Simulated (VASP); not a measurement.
**A VASP study of Nb2Cu3O8 (LDA): structure first, properties next**

Aim: relax Nb2Cu3O8 with LDA, compute its properties on that cell and hold them against experiment. The steps: first try, full relaxation (LDA), second relaxation, density, ELF and potential (LDA), band structure (LDA), total and projected DOS (LDA), field gradients at the nuclei (LDA) and independent-particle dielectric function (LDA). The start is a computed cell from the Materials Project.

Main program and level: VASP 6.6.1; LDA, no spin polarisation; plane waves and PAW (Nb_sv, Cu, O).

The experiments to compare with:

“Cu3Nb2O8: a multiferroic with chiral coupling to the crystal structure” (2011, arxiv:1106.4699) reports for Cu3Nb2O8, triclinic, Cu3NbTaO8 type, by single crystal X-ray diffraction (floating-zone single crystal, 300 K): lattice constant a 5.1829 ± 0.0005 Å; lattice constant b 5.4857 ± 0.0007 Å; lattice constant c 6.0144 ± 0.0007 Å.

**1. The structure**

The cell holds 13 atoms: 2 Nb, 3 Cu and 8 O. Its edges and angles: a = 5.259 Å, b = 5.526 Å, c = 6.214 Å, α = 73.5°, β = 81.8°, γ = 66.7°.

As a file:

```cif
data_structure
_symmetry_space_group_name_H-M 'P 1'
_symmetry_Int_Tables_number 1
_cell_length_a 5.2590
_cell_length_b 5.5257
_cell_length_c 6.2142
_cell_angle_alpha 73.526
_cell_angle_beta 81.791
_cell_angle_gamma 66.661
_cell_volume 158.91
loop_
_atom_site_label
_atom_site_type_symbol
_atom_site_fract_x
_atom_site_fract_y
_atom_site_fract_z
_atom_site_occupancy
Nb1 Nb 0.78178 0.45798 0.34607 1
Nb2 Nb 0.21822 0.54202 0.65393 1
Cu3 Cu 0.00000 0.00000 0.00000 1
Cu4 Cu 0.53631 0.93312 0.75356 1
Cu5 Cu 0.46369 0.06688 0.24644 1
O6 O 0.76125 0.79961 0.10716 1
O7 O 0.23875 0.20039 0.89284 1
O8 O 0.73722 0.25431 0.16708 1
O9 O 0.26278 0.74569 0.83292 1
O10 O 0.63104 0.26257 0.62411 1
O11 O 0.36896 0.73743 0.37589 1
O12 O 0.83003 0.68577 0.60115 1
O13 O 0.16997 0.31423 0.39885 1
```

**2. First try**

This run is made with a changed input; what comes of it follows.

Input file INCAR:

```
SYSTEM = Nb2Cu3O8
PREC = Accurate
ENCUT = 520
EDIFF = 1E-06
NELM = 79
ISMEAR = 0
SIGMA = 0.05
LREAL = .FALSE.
ALGO = Normal
GGA = CA
NBANDS = 66
LASPH = .TRUE.
LORBIT = 11
LWAVE = .FALSE.
LCHARG = .FALSE.
KPAR = 8
IBRION = 1
NSW = 30
ISIF = 3
EDIFFG = -0.01
POTIM = 2
```

Input file POSCAR:

```
Nb2Cu3O8
1.0
    5.2589878548      0.0000000000      0.0000000000
    2.1890820587      5.0735704992      0.0000000000
    0.8872636750      1.5364418963      5.9555688521
Nb Cu O
2 3 8
Direct
    0.7817840000      0.4579770000      0.3460740000
    0.2182160000      0.5420230000      0.6539260000
    0.0000000000      0.0000000000      0.0000000000
    0.5363110000      0.9331160000      0.7535590000
    0.4636890000      0.0668840000      0.2464410000
    0.7612500000      0.7996060000      0.1071560000
    0.2387500000      0.2003940000      0.8928440000
    0.7372160000      0.2543130000      0.1670830000
    0.2627840000      0.7456870000      0.8329170000
    0.6310410000      0.2625690000      0.6241130000
    0.3689590000      0.7374310000      0.3758870000
    0.8300330000      0.6857730000      0.6011530000
    0.1699670000      0.3142270000      0.3988470000
```

Input file KPOINTS:

```
Automatic mesh
0
Gamma
5 5 4
0 0 0
```

Potentials, in the order of the species: Nb_sv, Cu and O (LDA family, release 64).

Command:

```console
$ mpirun -np 8 vasp_std
```

Output:

```text
[banner, memory and clock lines left out]
running    8 mpi-ranks, on    1 nodes
[...]
|                                                                             |
|           W    W    AA    RRRRR   N    N  II  N    N   GGGG   !!!           |
|           W    W   A  A   R    R  NN   N  II  NN   N  G    G  !!!           |
|           W    W  A    A  R    R  N N  N  II  N N  N  G       !!!           |
|           W WW W  AAAAAA  RRRRR   N  N N  II  N  N N  G  GGG   !            |
|           WW  WW  A    A  R   R   N   NN  II  N   NN  G    G                |
|           W    W  A    A  R    R  N    N  II  N    N   GGGG   !!!           |
|                                                                             |
|     For optimal performance we recommend to set                             |
|       NCORE = 2 up to number-of-cores-per-socket                            |
|     NCORE specifies how many cores store one orbital (NPAR=cpu/NCORE).      |
|     This setting can greatly improve the performance of VASP for DFT.       |
|     The default, NCORE=1 might be grossly inefficient on modern             |
|     multi-core architectures or massively parallel machines. Do your        |
|     Unfortunately you need to use the default for GW and RPA                |
|     calculations (for HF NCORE is supported but not extensively tested      |
|     yet).                                                                   |
|                                                                             |

 LDA part: xc-table for (Slater(with rela. corr.)+CA(PZ))
 , standard interpolation
 POSCAR, INCAR and KPOINTS ok, starting setup
[...]
entering main loop
       N       E                     dE             d eps       ncg     rms          rms(c)
DAV:   1     0.171030665135E+04    0.17103E+04   -0.49048E+04  6740   0.208E+03
DAV:   2     0.236534188356E+03   -0.14738E+04   -0.13912E+04  7100   0.666E+02
DAV:   3    -0.886890175819E+02   -0.32522E+03   -0.31046E+03  9580   0.308E+02
DAV:   4    -0.126031902486E+03   -0.37343E+02   -0.36602E+02 11096   0.111E+02
[...]
DAV:  23    -0.103401195111E+03    0.32292E-04   -0.46098E-05  9024   0.990E-02    0.279E-02
DAV:  24    -0.103401190515E+03    0.45966E-05   -0.94060E-06  6272   0.372E-02    0.119E-02
DAV:  25    -0.103401189845E+03    0.67003E-06   -0.15439E-06  4936   0.132E-02
   1 F= -.10340119E+03 E0= -.10339422E+03  d E =-.103401E+03
 BRION: g(F)=  0.381E+00 g(S)=  0.890E+01
[...]
N       E                     dE             d eps       ncg     rms          rms(c)
DAV:   1    -0.491413146890E+03   -0.38801E+03   -0.10009E+04  9428   0.930E+02    0.307E+02
DAV:   2    -0.162198762751E+03    0.32921E+03   -0.27333E+03  8172   0.904E+02    0.108E+02
DAV:   3    -0.131971780046E+02    0.14900E+03   -0.17676E+03  9414   0.792E+02    0.386E+01
DAV:   4    -0.260010023302E+02   -0.12804E+02   -0.34098E+02 12848   0.209E+02    0.463E+01
[...]
DAV:  15    -0.228844628432E+02    0.37743E-03   -0.14502E-03 12730   0.733E-01    0.697E-02
DAV:  16    -0.228844124156E+02    0.50428E-04   -0.86606E-05 12840   0.177E-01    0.350E-02
DAV:  17    -0.228844027330E+02    0.96826E-05   -0.55841E-05 12908   0.142E-01    0.945E-03
 hard stop encountered!  aborting job ...
|                                                                             |
|           W    W    AA    RRRRR   N    N  II  N    N   GGGG   !!!           |
|           W    W   A  A   R    R  NN   N  II  NN   N  G    G  !!!           |
|           W    W  A    A  R    R  N N  N  II  N N  N  G       !!!           |
|           W WW W  AAAAAA  RRRRR   N  N N  II  N  N N  G  GGG   !            |
|           WW  WW  A    A  R   R   N   NN  II  N   NN  G    G                |
|           W    W  A    A  R    R  N    N  II  N    N   GGGG   !!!           |
|                                                                             |
|     The electronic self-consistency was not achieved in the given           |
|     number of steps (NELM). The forces and other quantities evaluated       |
|     might not be reliable so examine the results carefully. If you find     |
|     spurious results, we suggest increasing NELM, if you were close to      |
|     convergence or switching to a different ALGO or adjusting the           |
|     density mixing parameters otherwise.                                    |
|                                                                             |

 soft stop encountered!  aborting job ...
   2 F= -.22884403E+02 E0= -.22882049E+02  d E =-.470835E-02
 deleting file STOPCAR
```

The job ended after 4.2 min (8 MPI ranks of Intel Xeon Platinum 8259CL at 2.50GHz (Skylake/Cascade Lake), shared host; peak memory 4.5 GiB).

Lines that name or quote the potential files are left out of all logs, and their timing lines are given in words.

The run was stopped at its time limit, by a STOPCAR file.

By then 1 ionic step had been finished.

The fault in the input: ionic step far too long (POTIM = 2.0 and IBRION = 1). Lower POTIM, or use IBRION = 2.

(Part 1 of 6 ends here.)

[Lines on the potential files, build, host, timing and source positions are cut from VASP's logs without a mark.]

[Logs are printed without paths, hosts, clocks, repeated set-up lines and the standing remarks that a program may print on its own settings, such as how far it seeks lower states.]

[Hosts, paths, dates, database ids (printed as entryN), source tags and the programs' standing remarks are cut or masked in the printed files.]

[A measured line is paired with the nearest computed mode of its activity, which favours agreement.]

[In band tables of VASP the shares of atoms and orbitals are scaled to a sum of 1 inside the atoms' spheres.]
